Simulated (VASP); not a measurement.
# Na2S (Fm-3m) in VASP: notebook, part 5 of 8

VASP 6.6.1.

## 47. Equation of state, PBE, 24.09 Å³/atom

INCAR

```
PREC = Accurate
ENCUT = 460
EDIFF = 1E-6
ISMEAR = 0
SIGMA = 0.1
LREAL = F
LASPH = T
NELM = 100
ALGO = Normal
ISIF = 2
LWAVE = F
LCHARG = F
GGA = PE
ADDGRID = F
```

KPOINTS

```
regular mesh
0
Gamma
  6 6 6
```

POSCAR

```
Na2S
1.0
    0.0000000000      3.3059129991      3.3059129991
    3.3059129991      0.0000000000      3.3059129991
    3.3059129991      3.3059129991      0.0000000000
S Na
1 2
Direct
    0.0000000000      0.0000000000      0.0000000000
    0.7500000000      0.7500000000      0.7500000000
    0.2500000000      0.2500000000      0.2500000000
```

On the command line:

```bash
cat potpaw_PBE.64/S/POTCAR potpaw_PBE.64/Na_pv/POTCAR > POTCAR
mpirun -np 1 vasp_std > vasp.out
```

Wall time 9.4 s (1 thread of Intel Xeon Platinum 8488C (Sapphire Rapids), shared host); peak memory 0.19 GiB.

These settings aren't checked as converged: the numbers below hold their error.

What came out:

| Property | Result |
| --- | --- |
| Free energy | -9.9739 eV |
| Pressure | -0.6 GPa |
| Band gap on the k mesh | 2.38 eV, direct |

## 48. Equation of state, PBE, 22.68 Å³/atom

Edit INCAR of step 47 so:

```diff
@@ -4,3 +4,3 @@
 ISMEAR = 0
-SIGMA = 0.1
+SIGMA = 0.01
 LREAL = F
```

KPOINTS is that of step 47.

POSCAR

```
Na2S
1.0
    0.0000000000      3.2404320826      3.2404320826
    3.2404320826      0.0000000000      3.2404320826
    3.2404320826      3.2404320826      0.0000000000
S Na
1 2
Direct
    0.0000000000      0.0000000000      0.0000000000
    0.7500000000      0.7500000000      0.7500000000
    0.2500000000      0.2500000000      0.2500000000
```

Potentials or basis: VASP PAW PBE potentials, release 64 (S, Na_pv).

On the command line:

```bash
cat potpaw_PBE.64/S/POTCAR potpaw_PBE.64/Na_pv/POTCAR > POTCAR
mpirun -np 1 vasp_std > vasp.out
```

Wall time 6.2 s (1 thread of Intel Xeon Platinum 8488C (Sapphire Rapids), shared host); peak memory 0.16 GiB.

The run converged, but some of its settings lie outside the range that counts as converged, so its numbers aren't taken as properties of the crystal.

Results:

```yaml
Free_energy: -9.9649 eV
Pressure: 1.2 GPa
Band_gap_on_the_k_mesh: 2.58 eV, direct
```

## 49. Equation of state, PBE, 24.09 Å³/atom

INCAR is that of step 48.

KPOINTS is that of step 48.

POSCAR

```
Na2S
1.0
    0.0000000000      3.3059129991      3.3059129991
    3.3059129991      0.0000000000      3.3059129991
    3.3059129991      3.3059129991      0.0000000000
S Na
1 2
Direct
    0.0000000000      0.0000000000      0.0000000000
    0.7500000000      0.7500000000      0.7500000000
    0.2500000000      0.2500000000      0.2500000000
```

On the command line:

```bash
cat potpaw_PBE.64/S/POTCAR potpaw_PBE.64/Na_pv/POTCAR > POTCAR
mpirun -np 1 vasp_std > vasp.out
```

Wall time 8.8 s (1 thread of Intel Xeon Platinum 8488C (Sapphire Rapids), shared host); peak memory 0.19 GiB.

The run converged, but some of its settings lie outside the range that counts as converged, so its numbers aren't taken as properties of the crystal.

What came out:

```yaml
Free_energy: -9.9739 eV
Pressure: -0.6 GPa
Band_gap_on_the_k_mesh: 2.38 eV, direct
```

## 50. Equation of state, PBE, 22.68 Å³/atom

INCAR

```
PREC = Low
ENCUT = 460
EDIFF = 1E-6
ISMEAR = 0
SIGMA = 0.05
LREAL = F
LASPH = T
NELM = 100
ALGO = Normal
ISIF = 2
LWAVE = F
LCHARG = F
GGA = PE
ADDGRID = F
```

KPOINTS is that of step 49.

POSCAR

```
Na2S
1.0
    0.0000000000      3.2404320826      3.2404320826
    3.2404320826      0.0000000000      3.2404320826
    3.2404320826      3.2404320826      0.0000000000
S Na
1 2
Direct
    0.0000000000      0.0000000000      0.0000000000
    0.7500000000      0.7500000000      0.7500000000
    0.2500000000      0.2500000000      0.2500000000
```

On the command line:

```bash
cat potpaw_PBE.64/S/POTCAR potpaw_PBE.64/Na_pv/POTCAR > POTCAR
mpirun -np 1 vasp_std > vasp.out
```

Run time: 3.5 s. Hardware: 1 thread of Intel Xeon Platinum 8488C (Sapphire Rapids), shared host; peak memory 0.11 GiB.

The run converged, but some of its settings lie outside the range that counts as converged, so its numbers aren't taken as properties of the crystal.

Results:

* Free energy: -9.9721 eV
* Pressure: 1.2 GPa
* Band gap on the k mesh: 2.58 eV, direct

## 51. Equation of state, PBE, 24.09 Å³/atom

INCAR is that of step 50.

KPOINTS is that of step 50.

POSCAR

```
Na2S
1.0
    0.0000000000      3.3059129991      3.3059129991
    3.3059129991      0.0000000000      3.3059129991
    3.3059129991      3.3059129991      0.0000000000
S Na
1 2
Direct
    0.0000000000      0.0000000000      0.0000000000
    0.7500000000      0.7500000000      0.7500000000
    0.2500000000      0.2500000000      0.2500000000
```

Potentials or basis: VASP PAW PBE potentials, release 64 (S, Na_pv).

On the command line:

```bash
cat potpaw_PBE.64/S/POTCAR potpaw_PBE.64/Na_pv/POTCAR > POTCAR
mpirun -np 1 vasp_std > vasp.out
```

It took 5.6 s on 1 thread of Intel Xeon Platinum 8488C (Sapphire Rapids), shared host; peak memory 0.12 GiB.

The run converged, but some of its settings lie outside the range that counts as converged, so its numbers aren't taken as properties of the crystal.

What came out:

```yaml
Free_energy: -9.9770 eV
Pressure: -0.6 GPa
Band_gap_on_the_k_mesh: 2.38 eV, direct
```

## 52. Equation of state, PBE, 22.68 Å³/atom

Edit INCAR of step 51 so:

```diff
@@ -1,2 +1,2 @@
-PREC = Low
+PREC = Normal
 ENCUT = 460
```

KPOINTS is that of step 51.

POSCAR

```
Na2S
1.0
    0.0000000000      3.2404320826      3.2404320826
    3.2404320826      0.0000000000      3.2404320826
    3.2404320826      3.2404320826      0.0000000000
S Na
1 2
Direct
    0.0000000000      0.0000000000      0.0000000000
    0.7500000000      0.7500000000      0.7500000000
    0.2500000000      0.2500000000      0.2500000000
```

On the command line:

```bash
cat potpaw_PBE.64/S/POTCAR potpaw_PBE.64/Na_pv/POTCAR > POTCAR
mpirun -np 1 vasp_std > vasp.out
```

Wall time 3.8 s (1 thread of Intel Xeon Platinum 8488C (Sapphire Rapids), shared host); peak memory 0.13 GiB.

The run converged, but some of its settings lie outside the range that counts as converged, so its numbers aren't taken as properties of the crystal.

What came out:

```yaml
Free_energy: -9.9652 eV
Pressure: 1.2 GPa
Band_gap_on_the_k_mesh: 2.58 eV, direct
```

## 53. Equation of state, PBE, 24.09 Å³/atom

INCAR is that of step 52.

KPOINTS is that of step 52.

POSCAR

```
Na2S
1.0
    0.0000000000      3.3059129991      3.3059129991
    3.3059129991      0.0000000000      3.3059129991
    3.3059129991      3.3059129991      0.0000000000
S Na
1 2
Direct
    0.0000000000      0.0000000000      0.0000000000
    0.7500000000      0.7500000000      0.7500000000
    0.2500000000      0.2500000000      0.2500000000
```

On the command line:

```bash
cat potpaw_PBE.64/S/POTCAR potpaw_PBE.64/Na_pv/POTCAR > POTCAR
mpirun -np 1 vasp_std > vasp.out
```

Run time: 6 s. Hardware: 1 thread of Intel Xeon Platinum 8488C (Sapphire Rapids), shared host; peak memory 0.15 GiB.

The run converged, but some of its settings lie outside the range that counts as converged, so its numbers aren't taken as properties of the crystal.

What came out:

```
Free energy            : -9.9740 eV
Pressure               : -0.6 GPa
Band gap on the k mesh : 2.38 eV, direct
```

## 54. Equation of state, PBE, 22.68 Å³/atom

Edit INCAR of step 53 so:

```diff
@@ -1,2 +1,2 @@
-PREC = Normal
+PREC = Accurate
 ENCUT = 460
@@ -5,3 +5,3 @@
 SIGMA = 0.05
-LREAL = F
+LREAL = Auto
 LASPH = T
```

KPOINTS is that of step 53.

POSCAR

```
Na2S
1.0
    0.0000000000      3.2404320826      3.2404320826
    3.2404320826      0.0000000000      3.2404320826
    3.2404320826      3.2404320826      0.0000000000
S Na
1 2
Direct
    0.0000000000      0.0000000000      0.0000000000
    0.7500000000      0.7500000000      0.7500000000
    0.2500000000      0.2500000000      0.2500000000
```

Potentials or basis: VASP PAW PBE potentials, release 64 (S, Na_pv).

On the command line:

```bash
cat potpaw_PBE.64/S/POTCAR potpaw_PBE.64/Na_pv/POTCAR > POTCAR
mpirun -np 1 vasp_std > vasp.out
```

Run time: 8.5 s. Hardware: 1 thread of Intel Xeon Platinum 8488C (Sapphire Rapids), shared host; peak memory 0.16 GiB.

The run converged, but some of its settings lie outside the range that counts as converged, so its numbers aren't taken as properties of the crystal.

Results:

| Quantity | Value |
| --- | --- |
| Free energy | -9.9656 eV |
| Pressure | 1.2 GPa |
| Band gap on the k mesh | 2.58 eV, direct |

## 55. Equation of state, PBE, 24.09 Å³/atom

INCAR is that of step 54.

KPOINTS is that of step 54.

POSCAR

```
Na2S
1.0
    0.0000000000      3.3059129991      3.3059129991
    3.3059129991      0.0000000000      3.3059129991
    3.3059129991      3.3059129991      0.0000000000
S Na
1 2
Direct
    0.0000000000      0.0000000000      0.0000000000
    0.7500000000      0.7500000000      0.7500000000
    0.2500000000      0.2500000000      0.2500000000
```

On the command line:

```bash
cat potpaw_PBE.64/S/POTCAR potpaw_PBE.64/Na_pv/POTCAR > POTCAR
mpirun -np 1 vasp_std > vasp.out
```

It took 15 s on 1 thread of Intel Xeon Platinum 8488C (Sapphire Rapids), shared host; peak memory 0.19 GiB.

The run converged, but some of its settings lie outside the range that counts as converged, so its numbers aren't taken as properties of the crystal.

What came out:

```yaml
Free_energy: -9.9743 eV
Pressure: -0.6 GPa
Band_gap_on_the_k_mesh: 2.38 eV, direct
```

## 56. Equation of state, PBE, 22.68 Å³/atom

Edit INCAR of step 55 so:

```diff
@@ -2,6 +2,6 @@
 ENCUT = 460
-EDIFF = 1E-6
+EDIFF = 0.01
 ISMEAR = 0
 SIGMA = 0.05
-LREAL = Auto
+LREAL = F
 LASPH = T
```

KPOINTS is that of step 55.

POSCAR

```
Na2S
1.0
    0.0000000000      3.2404320826      3.2404320826
    3.2404320826      0.0000000000      3.2404320826
    3.2404320826      3.2404320826      0.0000000000
S Na
1 2
Direct
    0.0000000000      0.0000000000      0.0000000000
    0.7500000000      0.7500000000      0.7500000000
    0.2500000000      0.2500000000      0.2500000000
```

On the command line:

```bash
cat potpaw_PBE.64/S/POTCAR potpaw_PBE.64/Na_pv/POTCAR > POTCAR
mpirun -np 1 vasp_std > vasp.out
```

It took 3.7 s on 1 thread of Intel Xeon Platinum 8488C (Sapphire Rapids), shared host; peak memory 0.16 GiB.

The run converged, but some of its settings lie outside the range that counts as converged, so its numbers aren't taken as properties of the crystal.

What came out:

| Property | Result |
| --- | --- |
| Free energy | -9.9631 eV |
| Pressure | 0.7 GPa |
| Band gap on the k mesh | 2.56 eV, direct |

## 57. Equation of state, PBE, 24.09 Å³/atom

INCAR is that of step 56.

KPOINTS is that of step 56.

POSCAR

```
Na2S
1.0
    0.0000000000      3.3059129991      3.3059129991
    3.3059129991      0.0000000000      3.3059129991
    3.3059129991      3.3059129991      0.0000000000
S Na
1 2
Direct
    0.0000000000      0.0000000000      0.0000000000
    0.7500000000      0.7500000000      0.7500000000
    0.2500000000      0.2500000000      0.2500000000
```

Potentials or basis: VASP PAW PBE potentials, release 64 (S, Na_pv).

On the command line:

```bash
cat potpaw_PBE.64/S/POTCAR potpaw_PBE.64/Na_pv/POTCAR > POTCAR
mpirun -np 1 vasp_std > vasp.out
```

It took 5.3 s on 1 thread of Intel Xeon Platinum 8488C (Sapphire Rapids), shared host; peak memory 0.19 GiB.

The run converged, but some of its settings lie outside the range that counts as converged, so its numbers aren't taken as properties of the crystal.

Results:

```yaml
Free_energy: -9.9720 eV
Pressure: -0.8 GPa
Band_gap_on_the_k_mesh: 2.36 eV, direct
```

## 58. Equation of state, PBE, 22.68 Å³/atom

Edit INCAR of step 57 so:

```diff
@@ -2,3 +2,3 @@
 ENCUT = 460
-EDIFF = 0.01
+EDIFF = 0.001
 ISMEAR = 0
```

KPOINTS is that of step 57.

POSCAR

```
Na2S
1.0
    0.0000000000      3.2404320826      3.2404320826
    3.2404320826      0.0000000000      3.2404320826
    3.2404320826      3.2404320826      0.0000000000
S Na
1 2
Direct
    0.0000000000      0.0000000000      0.0000000000
    0.7500000000      0.7500000000      0.7500000000
    0.2500000000      0.2500000000      0.2500000000
```

On the command line:

```bash
cat potpaw_PBE.64/S/POTCAR potpaw_PBE.64/Na_pv/POTCAR > POTCAR
mpirun -np 1 vasp_std > vasp.out
```

Run time: 4.5 s. Hardware: 1 thread of Intel Xeon Platinum 8488C (Sapphire Rapids), shared host; peak memory 0.16 GiB.

The run converged, but some of its settings lie outside the range that counts as converged, so its numbers aren't taken as properties of the crystal.

Results:

```yaml
Free_energy: -9.9633 eV
Pressure: 1.2 GPa
Band_gap_on_the_k_mesh: 2.54 eV, direct
```

## 59. Equation of state, PBE, 24.09 Å³/atom

INCAR is that of step 58.

KPOINTS is that of step 58.

POSCAR

```
Na2S
1.0
    0.0000000000      3.3059129991      3.3059129991
    3.3059129991      0.0000000000      3.3059129991
    3.3059129991      3.3059129991      0.0000000000
S Na
1 2
Direct
    0.0000000000      0.0000000000      0.0000000000
    0.7500000000      0.7500000000      0.7500000000
    0.2500000000      0.2500000000      0.2500000000
```

On the command line:

```bash
cat potpaw_PBE.64/S/POTCAR potpaw_PBE.64/Na_pv/POTCAR > POTCAR
mpirun -np 1 vasp_std > vasp.out
```

Run time: 6.3 s. Hardware: 1 thread of Intel Xeon Platinum 8488C (Sapphire Rapids), shared host; peak memory 0.19 GiB.

The run converged, but some of its settings lie outside the range that counts as converged, so its numbers aren't taken as properties of the crystal.

What came out:

```
Free energy            : -9.9719 eV
Pressure               : -0.6 GPa
Band gap on the k mesh : 2.35 eV, direct
```

## 60. Equation of state, PBE, 22.68 Å³/atom

Edit INCAR of step 59 so:

```diff
@@ -2,3 +2,3 @@
 ENCUT = 460
-EDIFF = 0.001
+EDIFF = 1E-4
 ISMEAR = 0
```

KPOINTS is that of step 59.

POSCAR

```
Na2S
1.0
    0.0000000000      3.2404320826      3.2404320826
    3.2404320826      0.0000000000      3.2404320826
    3.2404320826      3.2404320826      0.0000000000
S Na
1 2
Direct
    0.0000000000      0.0000000000      0.0000000000
    0.7500000000      0.7500000000      0.7500000000
    0.2500000000      0.2500000000      0.2500000000
```

Potentials or basis: VASP PAW PBE potentials, release 64 (S, Na_pv).

On the command line:

```bash
cat potpaw_PBE.64/S/POTCAR potpaw_PBE.64/Na_pv/POTCAR > POTCAR
mpirun -np 1 vasp_std > vasp.out
```

It took 5 s on 1 thread of Intel Xeon Platinum 8488C (Sapphire Rapids), shared host; peak memory 0.16 GiB.

The run converged, but some of its settings lie outside the range that counts as converged, so its numbers aren't taken as properties of the crystal.

What came out:

```
Free energy            : -9.9649 eV
Pressure               : 1.1 GPa
Band gap on the k mesh : 2.58 eV, direct
```

## 61. Equation of state, PBE, 24.09 Å³/atom

INCAR is that of step 60.

KPOINTS is that of step 60.

POSCAR

```
Na2S
1.0
    0.0000000000      3.3059129991      3.3059129991
    3.3059129991      0.0000000000      3.3059129991
    3.3059129991      3.3059129991      0.0000000000
S Na
1 2
Direct
    0.0000000000      0.0000000000      0.0000000000
    0.7500000000      0.7500000000      0.7500000000
    0.2500000000      0.2500000000      0.2500000000
```

On the command line:

```bash
cat potpaw_PBE.64/S/POTCAR potpaw_PBE.64/Na_pv/POTCAR > POTCAR
mpirun -np 1 vasp_std > vasp.out
```

Wall time 6.1 s (1 thread of Intel Xeon Platinum 8488C (Sapphire Rapids), shared host); peak memory 0.19 GiB.

The run converged, but some of its settings lie outside the range that counts as converged, so its numbers aren't taken as properties of the crystal.

Results:

```yaml
Free_energy: -9.9719 eV
Pressure: -0.7 GPa
Band_gap_on_the_k_mesh: 2.35 eV, direct
```

## 62. Equation of state, PBE, 22.68 Å³/atom

Edit INCAR of step 61 so:

```diff
@@ -2,3 +2,3 @@
 ENCUT = 460
-EDIFF = 1E-4
+EDIFF = 1E-5
 ISMEAR = 0
```

KPOINTS is that of step 61.

POSCAR

```
Na2S
1.0
    0.0000000000      3.2404320826      3.2404320826
    3.2404320826      0.0000000000      3.2404320826
    3.2404320826      3.2404320826      0.0000000000
S Na
1 2
Direct
    0.0000000000      0.0000000000      0.0000000000
    0.7500000000      0.7500000000      0.7500000000
    0.2500000000      0.2500000000      0.2500000000
```

On the command line:

```bash
cat potpaw_PBE.64/S/POTCAR potpaw_PBE.64/Na_pv/POTCAR > POTCAR
mpirun -np 1 vasp_std > vasp.out
```

It took 5.3 s on 1 thread of Intel Xeon Platinum 8488C (Sapphire Rapids), shared host; peak memory 0.16 GiB.

The run converged, but some of its settings lie outside the range that counts as converged, so its numbers aren't taken as properties of the crystal.

Results:

```yaml
Free_energy: -9.9649 eV
Pressure: 1.1 GPa
Band_gap_on_the_k_mesh: 2.58 eV, direct
```

## 63. Equation of state, PBE, 24.09 Å³/atom

INCAR is that of step 62.

KPOINTS is that of step 62.

POSCAR

```
Na2S
1.0
    0.0000000000      3.3059129991      3.3059129991
    3.3059129991      0.0000000000      3.3059129991
    3.3059129991      3.3059129991      0.0000000000
S Na
1 2
Direct
    0.0000000000      0.0000000000      0.0000000000
    0.7500000000      0.7500000000      0.7500000000
    0.2500000000      0.2500000000      0.2500000000
```

Potentials or basis: VASP PAW PBE potentials, release 64 (S, Na_pv).

On the command line:

```bash
cat potpaw_PBE.64/S/POTCAR potpaw_PBE.64/Na_pv/POTCAR > POTCAR
mpirun -np 1 vasp_std > vasp.out
```

It took 8.2 s on 1 thread of Intel Xeon Platinum 8488C (Sapphire Rapids), shared host; peak memory 0.19 GiB.

The run converged, but some of its settings lie outside the range that counts as converged, so its numbers aren't taken as properties of the crystal.

Results:

- Free energy: -9.9739 eV
- Pressure: -0.6 GPa
- Band gap on the k mesh: 2.38 eV, direct

## 64. Equation of state, PBE, 22.68 Å³/atom

Edit INCAR of step 63 so:

```diff
@@ -2,3 +2,3 @@
 ENCUT = 460
-EDIFF = 1E-5
+EDIFF = 1E-6
 ISMEAR = 0
@@ -13,2 +13,2 @@
 GGA = PE
-ADDGRID = F
+ADDGRID = T
```

KPOINTS is that of step 63.

POSCAR

```
Na2S
1.0
    0.0000000000      3.2404320826      3.2404320826
    3.2404320826      0.0000000000      3.2404320826
    3.2404320826      3.2404320826      0.0000000000
S Na
1 2
Direct
    0.0000000000      0.0000000000      0.0000000000
    0.7500000000      0.7500000000      0.7500000000
    0.2500000000      0.2500000000      0.2500000000
```

On the command line:

```bash
cat potpaw_PBE.64/S/POTCAR potpaw_PBE.64/Na_pv/POTCAR > POTCAR
mpirun -np 1 vasp_std > vasp.out
```

Wall time 8.9 s (1 thread of Intel Xeon Platinum 8488C (Sapphire Rapids), shared host); peak memory 0.22 GiB.

The run converged, but some of its settings lie outside the range that counts as converged, so its numbers aren't taken as properties of the crystal.

Results:

- Free energy: -9.9649 eV
- Pressure: 1.2 GPa
- Band gap on the k mesh: 2.58 eV, direct

## 65. Equation of state, PBE, 24.09 Å³/atom

INCAR is that of step 64.

KPOINTS is that of step 64.

POSCAR

```
Na2S
1.0
    0.0000000000      3.3059129991      3.3059129991
    3.3059129991      0.0000000000      3.3059129991
    3.3059129991      3.3059129991      0.0000000000
S Na
1 2
Direct
    0.0000000000      0.0000000000      0.0000000000
    0.7500000000      0.7500000000      0.7500000000
    0.2500000000      0.2500000000      0.2500000000
```

On the command line:

```bash
cat potpaw_PBE.64/S/POTCAR potpaw_PBE.64/Na_pv/POTCAR > POTCAR
mpirun -np 1 vasp_std > vasp.out
```

Run time: 13 s. Hardware: 1 thread of Intel Xeon Platinum 8488C (Sapphire Rapids), shared host; peak memory 0.26 GiB.

The run converged, but some of its settings lie outside the range that counts as converged, so its numbers aren't taken as properties of the crystal.

Results:

```
Free energy            : -9.9738 eV
Pressure               : -0.6 GPa
Band gap on the k mesh : 2.38 eV, direct
```

## 66. Equation of state, PBE, 22.68 Å³/atom

Edit INCAR of step 65 so:

```diff
@@ -6,3 +6,3 @@
 LREAL = F
-LASPH = T
+LASPH = F
 NELM = 100
@@ -13,2 +13,2 @@
 GGA = PE
-ADDGRID = T
+ADDGRID = F
```

KPOINTS is that of step 65.

POSCAR

```
Na2S
1.0
    0.0000000000      3.2404320826      3.2404320826
    3.2404320826      0.0000000000      3.2404320826
    3.2404320826      3.2404320826      0.0000000000
S Na
1 2
Direct
    0.0000000000      0.0000000000      0.0000000000
    0.7500000000      0.7500000000      0.7500000000
    0.2500000000      0.2500000000      0.2500000000
```

Potentials or basis: VASP PAW PBE potentials, release 64 (S, Na_pv).

On the command line:

```bash
cat potpaw_PBE.64/S/POTCAR potpaw_PBE.64/Na_pv/POTCAR > POTCAR
mpirun -np 1 vasp_std > vasp.out
```

Wall time 5.7 s (1 thread of Intel Xeon Platinum 8488C (Sapphire Rapids), shared host); peak memory 0.16 GiB.

These settings aren't checked as converged: the numbers below hold their error.

What came out:

* Free energy: -9.9649 eV
* Pressure: 1.2 GPa
* Band gap on the k mesh: 2.58 eV, direct

## 67. Equation of state, PBE, 24.09 Å³/atom

INCAR is that of step 66.

KPOINTS is that of step 66.

POSCAR

```
Na2S
1.0
    0.0000000000      3.3059129991      3.3059129991
    3.3059129991      0.0000000000      3.3059129991
    3.3059129991      3.3059129991      0.0000000000
S Na
1 2
Direct
    0.0000000000      0.0000000000      0.0000000000
    0.7500000000      0.7500000000      0.7500000000
    0.2500000000      0.2500000000      0.2500000000
```

On the command line:

```bash
cat potpaw_PBE.64/S/POTCAR potpaw_PBE.64/Na_pv/POTCAR > POTCAR
mpirun -np 1 vasp_std > vasp.out
```

It took 8 s on 1 thread of Intel Xeon Platinum 8488C (Sapphire Rapids), shared host; peak memory 0.19 GiB.

These settings aren't checked as converged: the numbers below hold their error.

What came out:

| Property | Result |
| --- | --- |
| Free energy | -9.9739 eV |
| Pressure | -0.6 GPa |
| Band gap on the k mesh | 2.38 eV, direct |

(Part 5 of 8 ends here.)
